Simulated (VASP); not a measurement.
# Ca3PbO (Pm-3m) in VASP: further runs

Runs on Ca3PbO. Level: PBE. Tasks: single point.

Everything below comes from runs of VASP 6.6.1. Logs are shortened: lines on timing, memory, paths and dates and some standing lists are left out, and cuts for length are marked.

## (1) The cell of the first run

The structure is cubic, space group Pm-3m (No. 221). Conventional cell: a = 4.992 Å, b = 4.992 Å, c = 4.992 Å, α = 90.00°, β = 90.00°, γ = 90.00°. Around Ca (site symmetry 4/mmm) lie 2 O at 2.50 Å. Pb (site symmetry m-3m) is surrounded by 12 Ca at 3.53 Å. O (site symmetry m-3m) is surrounded by 6 Ca at 2.50 Å.

## (2) Single point, PBE (strain +0.030 along x and y, +0.030 along z, atoms carried along)

INCAR

```
SYSTEM = Ca3PbO
PREC = Accurate ; ENCUT = 520
EDIFF = 1E-6 ; ISMEAR = 0
SIGMA = 0.15 ; LREAL = .False.
LASPH = .True. ; NELM = 100
ALGO = Fast ; ISIF = 2
LWAVE = .False. ; LCHARG = .True.
GGA = PE ; LELF = .True.
LVHAR = .True. ; NBANDS = 33
```

KPOINTS

```
regular mesh
0
Gamma
  10 10 10
  0 0 0
```

POSCAR

```
Ca3PbO
1.0
    4.9924100000      0.0000000000      0.0000000000
    0.0000000000      4.9924100000      0.0000000000
    0.0000000000      0.0000000000      4.9924100000
Ca Pb O
3 1 1
Direct
    0.0000000000      0.5000000000      0.5000000000
    0.5000000000      0.0000000000      0.5000000000
    0.5000000000      0.5000000000      0.0000000000
    0.0000000000      0.0000000000      0.0000000000
    0.5000000000      0.5000000000      0.5000000000
```

Potentials or basis: VASP PAW PBE potentials, release 64 (Ca_sv, Pb_d, O).

Launch:

```bash
cat potpaw_PBE.64/Ca_sv/POTCAR potpaw_PBE.64/Pb_d/POTCAR potpaw_PBE.64/O/POTCAR > POTCAR
mpirun -np 1 vasp_std > vasp.out
```

OUTCAR:

```text
SYSTEM = Ca3PbO
   PREC = Accurate
   ENCUT = 520
   EDIFF = 1E-6
   ISMEAR = 0
   LREAL = .False.
   LASPH = .True.
   NELM = 100
   ISIF = 2
   GGA = PE

 ion  position               nearest neighbor table
   1  0.000  0.500  0.500-   5 2.50   5 2.50   4 3.53   4 3.53   4 3.53   4 3.53
   2  0.500  0.000  0.500-   5 2.50   5 2.50   4 3.53   4 3.53   4 3.53   4 3.53
   3  0.500  0.500  0.000-   5 2.50   5 2.50   4 3.53   4 3.53   4 3.53   4 3.53
   4  0.000  0.000  0.000-   1 3.53   2 3.53   3 3.53   1 3.53   2 3.53   1 3.53   3 3.53   1 3.53
                             2 3.53   3 3.53   2 3.53   3 3.53
   5  0.500  0.500  0.500-   1 2.50   2 2.50   3 2.50   3 2.50   2 2.50   1 2.50

  LATTYP: Found a simple cubic cell.
 ALAT       =     4.9924100000

  Lattice vectors:

 A1 = (   4.9924100000,   0.0000000000,   0.0000000000)
 A2 = (   0.0000000000,   4.9924100000,   0.0000000000)
 A3 = (   0.0000000000,   0.0000000000,   4.9924100000)

Analysis of symmetry for initial positions (statically):
=====================================================================
 Subroutine PRICEL returns:
 Original cell was already a primitive cell.

 Routine SETGRP: Setting up the symmetry group for a
 simple cubic supercell.

 Subroutine GETGRP returns: Found 48 space group operations
 (whereof 48 operations were pure point group operations)
 out of a pool of 48 trial point group operations.

The static configuration has the point symmetry O_h .

Analysis of symmetry for dynamics (positions and initial velocities):
=====================================================================
 Subroutine PRICEL returns:
 Original cell was already a primitive cell.

 Routine SETGRP: Setting up the symmetry group for a
 simple cubic supercell.

 Subroutine GETGRP returns: Found 48 space group operations
 (whereof 48 operations were pure point group operations)
 out of a pool of 48 trial point group operations.

The dynamic configuration has the point symmetry O_h .

 Subroutine INISYM returns: Found 48 space group operations
 (whereof 48 operations are pure point group operations),
 and found     1 'primitive' translations

----------------------------------------------------------------------------------------

                                     Primitive cell

  volume of cell :     124.4316

  direct lattice vectors                    reciprocal lattice vectors
     4.992410000  0.000000000  0.000000000     0.200304062  0.000000000  0.000000000
     0.000000000  4.992410000  0.000000000     0.000000000  0.200304062  0.000000000
     0.000000000  0.000000000  4.992410000     0.000000000  0.000000000  0.200304062

  length of vectors
     4.992410000  4.992410000  4.992410000     0.200304062  0.200304062  0.200304062

  position of ions in fractional coordinates (direct lattice)
     0.000000000  0.500000000  0.500000000
     0.500000000  0.000000000  0.500000000
     0.500000000  0.500000000  0.000000000
     0.000000000  0.000000000  0.000000000
     0.500000000  0.500000000  0.500000000

  ion indices of the primitive-cell ions
   primitive index   ion index
                 1           1
                 2           2
                 3           3
                 4           4
                 5           5

----------------------------------------------------------------------------------------

 KPOINTS: regular mesh

Automatic generation of k-mesh.
 Grid dimensions read from file:
 generate k-points for:   10   10   10

 Generating k-lattice:

  Cartesian coordinates                     Fractional coordinates (reciprocal lattice)
     0.020030406  0.000000000  0.000000000     0.100000000  0.000000000  0.000000000
     0.000000000  0.020030406  0.000000000     0.000000000  0.100000000  0.000000000
     0.000000000  0.000000000  0.020030406     0.000000000  0.000000000  0.100000000

  Length of vectors
     0.020030406  0.020030406  0.020030406

  Shift w.r.t. Gamma in fractional coordinates (k-lattice)
     0.000000000  0.000000000  0.000000000

 Subroutine IBZKPT returns following result:
 ===========================================

 Found     56 irreducible k-points:

 Following reciprocal coordinates:
            Coordinates               Weight
  0.000000  0.000000  0.000000      1.000000
  0.100000  0.000000  0.000000      6.000000
  0.200000  0.000000  0.000000      6.000000
  0.300000  0.000000  0.000000      6.000000
  0.400000  0.000000  0.000000      6.000000
  0.500000  0.000000  0.000000      3.000000
[... 16 lines left out ...]
  0.200000  0.100000  0.100000     24.000000
  0.300000  0.100000  0.100000     24.000000
 [... further k-points ...]
   k-points           NKPTS =     56   k-points in BZ     NKDIM =     56   number of bands    NBANDS=     33
   number of dos      NEDOS =    301   number of ions     NIONS =      5
   total plane-waves  NPLWV =  64000
   dimension x,y,z NGX =    40 NGY =   40 NGZ =   40
   dimension x,y,z NGXF=    80 NGYF=   80 NGZF=   80
   ions per type =               3   1   1
   NGX,Y,Z   is equivalent  to a cutoff of  13.32, 13.32, 13.32 a.u.
   NGXF,Y,Z  is equivalent  to a cutoff of  26.64, 26.64, 26.64 a.u.
 SYSTEM =  Ca3PbO
   PREC   = accura    normal or accurate (medium, high low for compatibility)
   ISTART =      0    job   : 0-new  1-cont  2-samecut
   ICHARG =      2    charge: 1-file 2-atom 10-const
   ISPIN  =      1    spin polarized calculation?
   LNONCOLLINEAR =      F non collinear calculations
   LSORBIT =      F    spin-orbit coupling
   LASPH  =      T    aspherical Exc in radial PAW
   ENCUT  =  520.0 eV  38.22 Ry    6.18 a.u.   9.28  9.28  9.28*2*pi/ulx,y,z
   NELM   =    100;   NELMIN=  2; NELMDL= -5     # of ELM steps
   EDIFF  = 0.1E-05   stopping-criterion for ELM
   LREAL  =      F    real-space projection
   EDIFFG = 0.1E-04   stopping-criterion for IOM
   NSW    =      0    number of steps for IOM
   IBRION =     -1    ionic relax: 0-MD 1-quasi-New 2-CG
   NFREE  =      0    steps in history (QN), initial steepest desc. (CG)
   ISIF   =      2    stress and relaxation
   ISYM   =      2    0-nonsym 1-usesym 2-fastsym
   POTIM  = 0.5000    time-step for ionic-motion
   TEBEG  =    0.0;   TEEND  =   0.0 temperature during run
   PSTRESS=    0.0 pullay stress
   NELECT =      50.0000    total number of electrons
   NUPDOWN=      -1.0000    fix difference up-down
   EMIN   =  10.00;   EMAX   =-10.00  energy-range for DOS
   EFERMI =   0.00;   METHOD = LEGACY
   ISMEAR =     0;   SIGMA  =   0.15  broadening in eV -4-tet -1-fermi 0-gaus
   EFERMI_NEDOS =   21; number of points for ismear=-14 and -15
   IALGO  =     68    algorithm
   IMIX   =      4    mixing-type and parameters
     AMIX     =   0.40;   BMIX     =  1.00
     AMIX_MAG =   1.60;   BMIX_MAG =  1.00
  volume/ion in A,a.u.               =      24.89       167.94
  Fermi-wavevector in a.u.,A,eV,Ry     =   1.208058  2.282899 19.856411  1.459405
  Thomas-Fermi vector in A             =   2.343678
   LORBIT       =      0    0 simple, 1 ext, 2 COOP (PROOUT), +10 PAW based schemes
   GGA     = PE    functional components
   LHFCALC =     F    Hartree Fock is set to
   AEXX    =    0.0000 exact exchange contribution
   IVDW    =     0    specifies the selected vdW correction
   LEPSILON=     F    determine dielectric tensor
   LRPA    =     F    only Hartree local field effects (RPA)
 non-spin polarized calculation
 RMM-DIIS sequential band-by-band and
 Gauss-broadening in eV      SIGMA  =   0.15
  energy-cutoff  :      520.00
  volume of cell :      124.43
 maximum number of plane-waves:      3407
 NGX is ok and might be reduce to    40
   NGX = 19   NGY = 19   NGZ = 19

 number of electron      49.9999996 magnetization

 Free energy of the ion-electron system (eV)
  ---------------------------------------------------
  ext. energy  EPLUGINS =         0.00000000
  ---------------------------------------------------
  free energy    TOTEN  =       -22.01710711 eV

  energy without entropy =      -22.01574101  energy(sigma->0) =      -22.01642406

 E-fermi :   4.6831     XC(G=0):  -9.3383

 val. band max:        4.5302858733   @ k =   0.1000   0.0000   0.0000
 cond. band min:       4.6931524604   @ k =   0.0000   0.0000   0.0000
 fundamental gap:      0.1628665871
 Fermi energy:         4.6831275266

 k-point     1 :       0.0000    0.0000    0.0000
  band No.  band energies     occupation
      1     -37.0386      2.00000
      2     -36.9834      2.00000
      3     -36.9834      2.00000
      4     -18.1791      2.00000
      5     -18.1791      2.00000
      6     -18.1791      2.00000
[... 25 lines left out ...]
     32       7.9810      0.00000
     33       8.0396      0.00000

 k-point     2 :       0.1000    0.0000    0.0000
  band No.  band energies     occupation
      1     -37.0374      2.00000
      2     -36.9846      2.00000
      3     -36.9834      2.00000
      4     -18.1767      2.00000
      5     -18.1753      2.00000
      6     -18.1753      2.00000
[... 25 lines left out ...]
     32       7.9605      0.00000
     33       8.0705      0.00000

 k-point     3 :       0.2000    0.0000    0.0000
  band No.  band energies     occupation
      1     -37.0339      2.00000
      2     -36.9879      2.00000
      3     -36.9834      2.00000
      4     -18.1692      2.00000
      5     -18.1647      2.00000
      6     -18.1647      2.00000
[... 25 lines left out ...]
     32       8.0716      0.00000
     33       8.2345      0.00000

 k-point     4 :       0.3000    0.0000    0.0000
  band No.  band energies     occupation
      1     -37.0287      2.00000
      2     -36.9930      2.00000
      3     -36.9833      2.00000
      4     -18.1549      2.00000
      5     -18.1496      2.00000
      6     -18.1496      2.00000
[... 673 lines left out ...]
     32       8.0469      0.00000
     33       8.2445      0.00000

 k-point    23 :       0.2000    0.1000    0.1000
  band No.  band energies     occupation
      1     -37.0317      2.00000
      2     -36.9883      2.00000
      3     -36.9851      2.00000
      4     -18.2020      2.00000
      5     -18.1484      2.00000
      6     -18.1375      2.00000
[... 25 lines left out ...]
     32       8.0624      0.00000
     33       8.2908      0.00000

 k-point    24 :       0.3000    0.1000    0.1000
  band No.  band energies     occupation
      1     -37.0267      2.00000
      2     -36.9931      2.00000
      3     -36.9851      2.00000
      4     -18.2043      2.00000
      5     -18.1337      2.00000
      6     -18.1164      2.00000
[... 25 lines left out ...]
     32       7.8706      0.00000
     33       8.0943      0.00000

 [... further k-points ...]

------------------------ aborting loop because EDIFF is reached ----------------------------------------

  FORCE on cell =-STRESS in cart. coord.  units (eV):
  Direction    XX          YY          ZZ          XY          YZ          ZX
  --------------------------------------------------------------------------------------
  -------------------------------------------------------------------------------------
  Total       -2.5218727     -2.5218727     -2.5218727      0.0000000      0.0000000      0.0000000
  in kB      -32.4715491    -32.4715491    -32.4715491      0.0000000      0.0000000      0.0000000
  external PRESSURE =     -32.4715491 kB  Pullay stress =       0.0000000 kB

 VOLUME and BASIS-vectors are now :
 -----------------------------------------------------------------------------
  energy-cutoff  :      520.00
  volume of cell :      124.43
      direct lattice vectors                 reciprocal lattice vectors
     4.992410000  0.000000000  0.000000000     0.200304062  0.000000000  0.000000000
     0.000000000  4.992410000  0.000000000     0.000000000  0.200304062  0.000000000
     0.000000000  0.000000000  4.992410000     0.000000000  0.000000000  0.200304062

 POSITION                                       TOTAL-FORCE (eV/Angst)
 -----------------------------------------------------------------------------------
      0.00000      2.49620      2.49620         0.000000      0.000000      0.000000
      2.49620      0.00000      2.49620         0.000000      0.000000      0.000000
      2.49620      2.49620      0.00000         0.000000      0.000000      0.000000
      0.00000      0.00000      0.00000         0.000000      0.000000      0.000000
      2.49620      2.49620      2.49620         0.000000      0.000000      0.000000
 -----------------------------------------------------------------------------------
    total drift:                                0.000000      0.000000     -0.000000

  FREE ENERGIE OF THE ION-ELECTRON SYSTEM (eV)
  ---------------------------------------------------
  free  energy   TOTEN  =       -22.0171071115 eV

  energy  without entropy=      -22.0157410058  energy(sigma->0) =      -22.01642406
```

It took 4.1 min on 1 thread of Intel Xeon 6975P-C (Granite Rapids), shared host; peak memory 0.39 GiB.

What came out:

- Free energy: -22.0171 eV
- Pressure: -3.2 GPa
- Band gap on the k mesh: none (metal or under the smearing width)

The run has no spin-orbit coupling, so splittings on Pb are missing.

## (3) Single point, PBE (strain -0.015 along x and y, -0.030 along z, atoms carried along)

INCAR

```
SYSTEM = Ca3PbO
  ALGO = Fast
  EDIFF = 1E-6
  ENCUT = 520
  GGA = PE
  ISIF = 2
  ISMEAR = 0
  LASPH = .True.
  LCHARG = .True.
  LELF = .True.
  LREAL = .False.
  LVHAR = .True.
  LWAVE = .False.
  NBANDS = 33
  NELM = 100
  PREC = Accurate
  SIGMA = 0.15
```

KPOINTS

```
k-points
0
Gamma
  10 10 10
  0 0 0
```

POSCAR, as its differences from that of step 2:

```diff
@@ -2,5 +2,5 @@
 1.0
-    4.9924100000      0.0000000000      0.0000000000
-    0.0000000000      4.9924100000      0.0000000000
-    0.0000000000      0.0000000000      4.9924100000
+    4.7742950000      0.0000000000      0.0000000000
+    0.0000000000      4.7742950000      0.0000000000
+    0.0000000000      0.0000000000      4.7015900000
 Ca Pb O
```

Potentials or basis: VASP PAW PBE potentials, release 64 (Ca_sv, Pb_d, O).

Launch:

```bash
cat potpaw_PBE.64/Ca_sv/POTCAR potpaw_PBE.64/Pb_d/POTCAR potpaw_PBE.64/O/POTCAR > POTCAR
mpirun -np 1 vasp_std > vasp.out
```

It took 6.4 min on 1 thread of Intel Xeon 6975P-C (Granite Rapids), shared host; peak memory 0.51 GiB.

The run converged. Its results:

```
Free energy            : -21.9601 eV
Pressure               : 4.9 GPa
Band gap on the k mesh : none (metal or under the smearing width)
```

Stress tensor (GPa, compression positive):
```
4.42 0.00 0.00
0.00 4.42 0.00
0.00 0.00 5.95
```

Levels at points of the mesh, in eV from the Fermi level:
```
           k point  band 23  band 24  band 25  band 26  band 27  band 28
(0.00, 0.00, 0.00)    -0.10    -0.03     0.09     0.09     0.22     0.66
(0.50, 0.00, 0.00)    -3.44    -0.99    -0.87     1.07     1.08     2.18
(0.50, 0.50, 0.00)    -2.44    -2.44    -1.04     1.67     2.09     2.09
(0.00, 0.00, 0.50)    -3.42    -0.99    -0.99     1.07     1.08     2.33
(0.50, 0.00, 0.50)    -2.42    -2.42    -1.13     1.76     2.03     2.04
(0.50, 0.50, 0.50)    -1.70    -1.68    -1.68     0.98     1.12     1.12
```

The run has no spin-orbit coupling, so splittings on Pb are missing.
